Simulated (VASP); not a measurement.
# FeGe with PBEsol + U: from relaxation to properties, part 2 of 12

What structure and properties does PBEsol + U give FeGe, and how near are they to the measured ones? The start is a computed cell from the Materials Project.

VASP 6.6.1, plane waves and PAW; the level of theory is named at each step.

So far: The starting structure; Magnetic order: ferromagnetic.

### 2. Magnetic order: ferromagnetic (continued)

Level of this step: PBEsol, DFT+U (Fe d 4 eV), spin-polarised from a ferromagnetic start; plane waves and PAW (Fe, Ge_d) (VASP).

OUTCAR, selected parts (step 2):

```text
ion  position               nearest neighbor table
   1  0.500  0.000  0.000-   2 2.50   3 2.50   2 2.50   3 2.50   4 2.50   4 2.50   6 2.51   5 2.51
                             6 2.51   5 2.51
   2  0.500  0.500  0.000-   1 2.50   4 2.50   1 2.50   4 2.50   3 2.50   3 2.50   6 2.51   5 2.51
                             6 2.51   5 2.51
   3  0.000  0.500  0.000-   1 2.50   4 2.50   4 2.50   1 2.50   2 2.50   2 2.50   6 2.51   5 2.51
                             6 2.51   5 2.51
   4  0.000  0.000  0.000-   2 2.50   3 2.50   3 2.50   2 2.50   1 2.50   1 2.50
   5  0.333  0.667  0.500-   1 2.51   1 2.51   3 2.51   3 2.51   2 2.51   2 2.51   6 2.89   6 2.89
                             6 2.89
   6  0.667  0.333  0.500-   1 2.51   1 2.51   3 2.51   3 2.51   2 2.51   2 2.51   5 2.89   5 2.89
                             5 2.89

  LATTYP: Found a hexagonal cell.
 ALAT       =     4.9976023358
 C/A-ratio  =     0.8235471879

 Subroutine GETGRP returns: Found 24 space group operations
 (whereof 24 operations were pure point group operations)

The static configuration has the point symmetry D_6h.

 Found     20 irreducible k-points:

   k-points           NKPTS =     20   k-points in BZ     NKDIM =     20   number of bands    NBANDS=     49

   dimension x,y,z NGX =    36 NGY =   36 NGZ =   28
   dimension x,y,z NGXF=    72 NGYF=   72 NGZF=   56

   ENCUT  =  410.0 eV  30.13 Ry    5.49 a.u.   8.25  8.25  6.80*2*pi/ulx,y,z

   NELECT =      66.0000    total number of electrons

 k-points in reciprocal lattice and weights: Automatic mesh
   0.00000000  0.00000000  0.00000000       0.007
   0.20000000 -0.00000000  0.00000000       0.040
   0.40000000  0.00000000  0.00000000       0.040
   0.20000000  0.20000000  0.00000000       0.040
   0.40000000  0.20000000  0.00000000       0.040
   0.00000000  0.00000000  0.16666667       0.013
   0.20000000 -0.00000000  0.16666667       0.080
   0.40000000  0.00000000  0.16666667       0.080
   0.20000000  0.20000000  0.16666667       0.080
[...]
0.20000000  0.20000000  0.50000000       0.040
   0.40000000  0.20000000  0.50000000       0.040

atom =   1  type =  1  l = 2

 onsite density matrix

spin component  1

  0.9272 -0.0000  0.0000  0.0000  0.0000
 -0.0000  0.9253  0.0000  0.0000  0.0000
  0.0000  0.0000  0.9079 -0.0000  0.0101
  0.0000  0.0000 -0.0000  0.9351  0.0000
  0.0000  0.0000  0.0101  0.0000  0.9277

spin component  2

  0.5663  0.0000 -0.0000 -0.0000 -0.0000
  0.0000  0.1840 -0.0000 -0.0000 -0.0000
 -0.0000 -0.0000  0.6322  0.0000  0.0682
 -0.0000 -0.0000  0.0000  0.1539 -0.0000
 -0.0000 -0.0000  0.0682 -0.0000  0.2305

 occupancies and eigenvectors

  o =  0.1539  v =  0.0000  0.0000  0.0000  0.0000  0.0000 -0.0000 -0.0000  0.0000 -1.0000  0.0000      0.0000  0.0000  0.0000  0.0000  0.0000  0.0000  0.0000  0.0000  0.0000  0.0000
  o =  0.1840  v =  0.0000  0.0000  0.0000  0.0000  0.0000 -0.0000  1.0000 -0.0000 -0.0000  0.0000      0.0000  0.0000  0.0000  0.0000  0.0000  0.0000  0.0000  0.0000  0.0000  0.0000
  o =  0.2193  v =  0.0000  0.0000  0.0000  0.0000  0.0000  0.0000 -0.0000 -0.1629  0.0000  0.9866      0.0000  0.0000  0.0000  0.0000  0.0000  0.0000  0.0000  0.0000  0.0000  0.0000
  o =  0.5663  v =  0.0000  0.0000  0.0000  0.0000  0.0000  1.0000  0.0000 -0.0000 -0.0000 -0.0000      0.0000  0.0000  0.0000  0.0000  0.0000  0.0000  0.0000  0.0000  0.0000  0.0000
  o =  0.6434  v =  0.0000  0.0000  0.0000  0.0000  0.0000  0.0000 -0.0000  0.9866  0.0000  0.1629      0.0000  0.0000  0.0000  0.0000  0.0000  0.0000  0.0000  0.0000  0.0000  0.0000
  o =  0.9037  v =  0.0000  0.0000  0.9218 -0.0000 -0.3878  0.0000  0.0000  0.0000  0.0000  0.0000      0.0000  0.0000  0.0000  0.0000  0.0000  0.0000  0.0000  0.0000  0.0000  0.0000
  o =  0.9253  v =  0.0000  1.0000  0.0000 -0.0000  0.0000  0.0000  0.0000  0.0000  0.0000  0.0000      0.0000  0.0000  0.0000  0.0000  0.0000  0.0000  0.0000  0.0000  0.0000  0.0000
  o =  0.9272  v =  1.0000  0.0000  0.0000  0.0000  0.0000  0.0000  0.0000  0.0000  0.0000  0.0000      0.0000  0.0000  0.0000  0.0000  0.0000  0.0000  0.0000  0.0000  0.0000  0.0000
  o =  0.9319  v =  0.0000  0.0000 -0.3878 -0.0000 -0.9218  0.0000  0.0000  0.0000  0.0000  0.0000      0.0000  0.0000  0.0000  0.0000  0.0000  0.0000  0.0000  0.0000  0.0000  0.0000
  o =  0.9351  v =  0.0000 -0.0000  0.0000 -1.0000  0.0000  0.0000  0.0000  0.0000  0.0000  0.0000      0.0000  0.0000  0.0000  0.0000  0.0000  0.0000  0.0000  0.0000  0.0000  0.0000

atom =   2  type =  1  l = 2

 onsite density matrix

spin component  1

  0.9276  0.0000  0.0088 -0.0000 -0.0002
  0.0000  0.9326  0.0000  0.0042  0.0000
  0.0088  0.0000  0.9079  0.0000 -0.0051
 -0.0000  0.0042  0.0000  0.9277 -0.0000
 -0.0002  0.0000 -0.0051 -0.0000  0.9273

spin component  2

  0.3145 -0.0000  0.0590  0.0000  0.1454
 -0.0000  0.1614 -0.0000 -0.0130  0.0000
  0.0590 -0.0000  0.6322 -0.0000 -0.0341
  0.0000 -0.0130 -0.0000  0.1765  0.0000
  0.1454  0.0000 -0.0341  0.0000  0.4823

 occupancies and eigenvectors

  o =  0.1539  v =  0.0000  0.0000  0.0000  0.0000  0.0000  0.0000  0.8660 -0.0000  0.5000 -0.0000      0.0000  0.0000  0.0000  0.0000  0.0000  0.0000  0.0000  0.0000  0.0000  0.0000
  o =  0.1840  v =  0.0000  0.0000  0.0000  0.0000  0.0000 -0.0000 -0.5000  0.0000  0.8660  0.0000      0.0000  0.0000  0.0000  0.0000  0.0000  0.0000  0.0000  0.0000  0.0000  0.0000
  o =  0.2193  v =  0.0000  0.0000  0.0000  0.0000  0.0000 -0.8545  0.0000  0.1629 -0.0000  0.4933      0.0000  0.0000  0.0000  0.0000  0.0000  0.0000  0.0000  0.0000  0.0000  0.0000
  o =  0.5663  v =  0.0000  0.0000  0.0000  0.0000  0.0000 -0.5000 -0.0000 -0.0000 -0.0000 -0.8660      0.0000  0.0000  0.0000  0.0000  0.0000  0.0000  0.0000  0.0000  0.0000  0.0000
  o =  0.6434  v =  0.0000  0.0000  0.0000  0.0000  0.0000  0.1411  0.0000  0.9866 -0.0000 -0.0814      0.0000  0.0000  0.0000  0.0000  0.0000  0.0000  0.0000  0.0000  0.0000  0.0000
  o =  0.9037  v =  0.3358  0.0000 -0.9218  0.0000 -0.1939  0.0000  0.0000  0.0000  0.0000  0.0000      0.0000  0.0000  0.0000  0.0000  0.0000  0.0000  0.0000  0.0000  0.0000  0.0000
  o =  0.9253  v = -0.0000  0.5000  0.0000 -0.8660 -0.0000  0.0000  0.0000  0.0000  0.0000  0.0000      0.0000  0.0000  0.0000  0.0000  0.0000  0.0000  0.0000  0.0000  0.0000  0.0000
  o =  0.9272  v = -0.5000 -0.0000  0.0000  0.0000 -0.8660  0.0000  0.0000  0.0000  0.0000  0.0000      0.0000  0.0000  0.0000  0.0000  0.0000  0.0000  0.0000  0.0000  0.0000  0.0000
  o =  0.9319  v =  0.7983  0.0000  0.3878  0.0000 -0.4609  0.0000  0.0000  0.0000  0.0000  0.0000      0.0000  0.0000  0.0000  0.0000  0.0000  0.0000  0.0000  0.0000  0.0000  0.0000
  o =  0.9351  v =  0.0000 -0.8660  0.0000 -0.5000 -0.0000  0.0000  0.0000  0.0000  0.0000  0.0000      0.0000  0.0000  0.0000  0.0000  0.0000  0.0000  0.0000  0.0000  0.0000  0.0000

atom =   3  type =  1  l = 2

 onsite density matrix

spin component  1

  0.9276 -0.0000 -0.0088 -0.0000  0.0002
 -0.0000  0.9326 -0.0000 -0.0042  0.0000
 -0.0088 -0.0000  0.9079 -0.0000 -0.0051
 -0.0000 -0.0042 -0.0000  0.9277  0.0000
  0.0002  0.0000 -0.0051  0.0000  0.9273

spin component  2

  0.3145  0.0000 -0.0590  0.0000 -0.1454
  0.0000  0.1614  0.0000  0.0130 -0.0000
 -0.0590  0.0000  0.6322 -0.0000 -0.0341
  0.0000  0.0130 -0.0000  0.1765  0.0000
 -0.1454 -0.0000 -0.0341  0.0000  0.4823

 occupancies and eigenvectors

  o =  0.1539  v =  0.0000  0.0000  0.0000  0.0000  0.0000  0.0000  0.8660  0.0000 -0.5000  0.0000      0.0000  0.0000  0.0000  0.0000  0.0000  0.0000  0.0000  0.0000  0.0000  0.0000
  o =  0.1840  v =  0.0000  0.0000  0.0000  0.0000  0.0000  0.0000  0.5000  0.0000  0.8660  0.0000      0.0000  0.0000  0.0000  0.0000  0.0000  0.0000  0.0000  0.0000  0.0000  0.0000
  o =  0.2193  v =  0.0000  0.0000  0.0000  0.0000  0.0000 -0.8545  0.0000 -0.1629 -0.0000 -0.4933      0.0000  0.0000  0.0000  0.0000  0.0000  0.0000  0.0000  0.0000  0.0000  0.0000
  o =  0.5663  v =  0.0000  0.0000  0.0000  0.0000  0.0000 -0.5000 -0.0000  0.0000 -0.0000  0.8660      0.0000  0.0000  0.0000  0.0000  0.0000  0.0000  0.0000  0.0000  0.0000  0.0000
  o =  0.6434  v =  0.0000  0.0000  0.0000  0.0000  0.0000  0.1411  0.0000 -0.9866  0.0000  0.0814      0.0000  0.0000  0.0000  0.0000  0.0000  0.0000  0.0000  0.0000  0.0000  0.0000
  o =  0.9037  v =  0.3358 -0.0000  0.9218 -0.0000  0.1939  0.0000  0.0000  0.0000  0.0000  0.0000      0.0000  0.0000  0.0000  0.0000  0.0000  0.0000  0.0000  0.0000  0.0000  0.0000
  o =  0.9253  v =  0.0000  0.5000  0.0000  0.8660 -0.0000  0.0000  0.0000  0.0000  0.0000  0.0000      0.0000  0.0000  0.0000  0.0000  0.0000  0.0000  0.0000  0.0000  0.0000  0.0000
  o =  0.9272  v =  0.5000 -0.0000  0.0000 -0.0000 -0.8660  0.0000  0.0000  0.0000  0.0000  0.0000      0.0000  0.0000  0.0000  0.0000  0.0000  0.0000  0.0000  0.0000  0.0000  0.0000
  o =  0.9319  v = -0.7983 -0.0000  0.3878  0.0000 -0.4609  0.0000  0.0000  0.0000  0.0000  0.0000      0.0000  0.0000  0.0000  0.0000  0.0000  0.0000  0.0000  0.0000  0.0000  0.0000
  o =  0.9351  v = -0.0000  0.8660  0.0000 -0.5000  0.0000  0.0000  0.0000  0.0000  0.0000  0.0000      0.0000  0.0000  0.0000  0.0000  0.0000  0.0000  0.0000  0.0000  0.0000  0.0000

 average (electrostatic) potential at core
       1 -42.7542       2 -42.7542       3 -42.7542       4 -72.1999       5 -72.3117
       6 -72.3117

 E-fermi :   6.6793

 spin component 1
 k-point     1 :       0.0000    0.0000    0.0000
  band No.  band energies     occupation
    ...
     34       3.6254      1.00000
     35       4.3108      1.00000
     36       4.5920      1.00000
     37       6.2417      1.00000
     38       6.2417      1.00000
     39       9.0916      0.00000
     40       9.5345      0.00000
     41      10.8499      0.00000
     42      10.8500      0.00000
     43      11.5072      0.00000
    ...

 k-point     2 :       0.2000   -0.0000    0.0000
  band No.  band energies     occupation
    ...
     32       3.0886      1.00000
     33       3.4213      1.00000
     34       4.2986      1.00000
     35       4.7644      1.00000
     36       5.5632      1.00000
     37       6.7931      0.00064
     38       7.1992      0.00000
     39       9.2473      0.00000
     40       9.6072      0.00000
     41       9.8222      0.00000
    ...

 k-point     3 :       0.4000    0.0000    0.0000
  band No.  band energies     occupation
    ...
     32       2.9063      1.00000
     33       3.0265      1.00000
     34       5.0220      1.00000
     35       5.6687      1.00000
     36       6.5126      1.00000
     37       7.7507      0.00000
     38       7.7851      0.00000
     39       8.3179      0.00000
     40       9.3244      0.00000
     41       9.6606      0.00000
    ...

 k-point     4 :       0.2000    0.2000    0.0000
  band No.  band energies     occupation
    ...
     32       3.0438      1.00000
     33       3.2036      1.00000
     34       5.2356      1.00000
     35       5.3174      1.00000
     36       5.6776      1.00000
     37       7.6786      0.00000
     38       8.6934      0.00000
     39       8.7364      0.00000
     40       8.7796      0.00000
     41       8.8164      0.00000
    ...

 k-point     5 :       0.4000    0.2000    0.0000
  band No.  band energies     occupation
    ...
     32       2.8367      1.00000
     33       3.1908      1.00000
     34       5.4362      1.00000
     35       6.4936      1.00000
     36       6.4949      1.00000
     37       7.0328      0.00000
     38       7.3295      0.00000
     39       8.6302      0.00000
     40       8.7148      0.00000
     41       8.8572      0.00000
    ...

 k-point     6 :       0.0000    0.0000    0.1667
  band No.  band energies     occupation
    ...
     34       3.8875      1.00000
     35       4.3109      1.00000
     36       5.1274      1.00000
     37       5.9011      1.00000
     38       5.9011      1.00000
     39       8.6745      0.00000
     40       9.0069      0.00000
     41      10.2911      0.00000
     42      10.3009      0.00000
     43      10.3009      0.00000
    ...

  Total        2.4133563      2.4133563      2.7804057      0.0000000      0.0000000      0.0000000
  in kB       43.4337996     43.4337996     50.0396821      0.0000000      0.0000000      0.0000000
  external PRESSURE =      45.6357605 kB  Pullay stress =       0.0000000 kB

  energy-cutoff  :      410.00
  volume of cell :       89.02
      direct lattice vectors                 reciprocal lattice vectors
     4.997602336  0.000000000  0.000000000     0.200095953  0.115525452  0.000000000
    -2.498801168  4.328050581  0.000000000     0.000000000  0.231050904  0.000000000
     0.000000000  0.000000000  4.115761350     0.000000000  0.000000000  0.242968412

 POSITION                                       TOTAL-FORCE (eV/Angst)
 -----------------------------------------------------------------------------------
      2.49880      0.00000      0.00000         0.000000      0.000000      0.000000
      1.24940      2.16403      0.00000         0.000000      0.000000      0.000000
     -1.24940      2.16403      0.00000         0.000000      0.000000      0.000000
      0.00000      0.00000      0.00000         0.000000      0.000000      0.000000
     -0.00000      2.88537      2.05788        -0.000000     -0.000000     -0.000000
      2.49880      1.44268      2.05788         0.000000      0.000000      0.000000
 -----------------------------------------------------------------------------------
    total drift:                                0.000000      0.000000      0.000000

  FREE ENERGIE OF THE ION-ELECTRON SYSTEM (eV)
  ---------------------------------------------------
  free  energy   TOTEN  =       -32.8108068878 eV

  energy  without entropy=      -32.8085306019  energy(sigma->0) =      -32.80966874

 total charge
# of ion       s       p       d       tot
------------------------------------------
    1        0.440   0.567   6.359   7.366
    2        0.440   0.567   6.359   7.366
    3        0.440   0.567   6.359   7.366
    4        1.172   1.178  10.034  12.384
    5        1.156   1.183  10.058  12.396
    6        1.156   1.183  10.058  12.396
--------------------------------------------------
tot          4.803   5.245  49.227  59.275

 magnetization (x)
# of ion       s       p       d       tot
------------------------------------------
    1        0.007  -0.002   2.855   2.859
    2        0.007  -0.002   2.855   2.859
    3        0.007  -0.002   2.855   2.859
    4        0.018  -0.147   0.003  -0.127
    5        0.013  -0.059  -0.000  -0.046
    6        0.013  -0.059  -0.000  -0.046
--------------------------------------------------
tot          0.065  -0.272   8.567   8.360

[... 6 further parts left out ...]
```

The k-mesh is coarse for a metal. A U on the itinerant d states of such a compound is hard to justify; it moves the bands at the Fermi level and favours large moments. The PAW data sets were made with PBE, which is usual practice but a small mismatch for other functionals. At this level the cell is under a pressure of 4.6 GPa, so at these settings it is away from equilibrium.

Numbers from this step:

* SCF cycles: 19
* electrons: 66
* bands: 49
* irreducible k-points: 20
* symmetry operations: 24
* free energy (TOTEN): -32.81 eV
* energy at zero smearing: -32.81 eV
* Fermi energy: 6.679 eV
* pressure: 4.564 GPa
* moment of the cell, from the last line of the log: 8.217 μB
* metallic: yes

Spin moment in the PAW sphere by atom:

```tsv
atom	spin moment in the PAW sphere (μB)
Fe1	2.86
Fe2	2.86
Fe3	2.86
Ge4	-0.13
Ge5	-0.05
Ge6	-0.05
```

The run ends ferromagnetic with a largest moment of 2.86 μB, and the mesh shows no gap.

Measured cost of this study's runs, whether or not they are used above (VASP, PBEsol+U, spin-polarised, FeGe, cutoff 410 eV), all on 8 MPI ranks of AMD EPYC 9R45 (Zen 5), shared host:

| run | atoms | k-mesh | runs | wall time |
| --- | --- | --- | --- | --- |
| SCF | 6 | 5×5×6 | 2 | 24 to 42 s each |
| SCF | 12 | 5×5×3 | 1 | 60 s |
| SCF | 12 | 5×5×5 | 1 | 4.4 min |
| cell relaxation | 6 | 5×5×5 | 2 | 45 to 51 s each |
| SCF | 6 | 5×5×5 | 1 | 42 s |
| SCF and bands | 6 | 5×5×5 | 1 | 1.8 min |
| SCF and DOS | 6 | 7×7×7 | 1 | 39 s |
| finite displacements | 6 | 7×7×7 | 1 | 8.6 min |

(Continued in part 3 of 12.)

[Lines on the potential files, build, host, timing and source positions are cut from VASP's logs without a mark.]

[Logs are printed without paths, hosts, clocks, repeated set-up lines and the standing remarks that a program may print on its own settings, such as how far it seeks lower states.]

[Hosts, paths, dates, database ids (printed as entryN), source tags and the programs' standing remarks are cut or masked in the printed files.]

[A measured line is paired with the nearest computed mode of its activity, which favours agreement.]

[In band tables of VASP the shares of atoms and orbitals are scaled to a sum of 1 inside the atoms' spheres.]
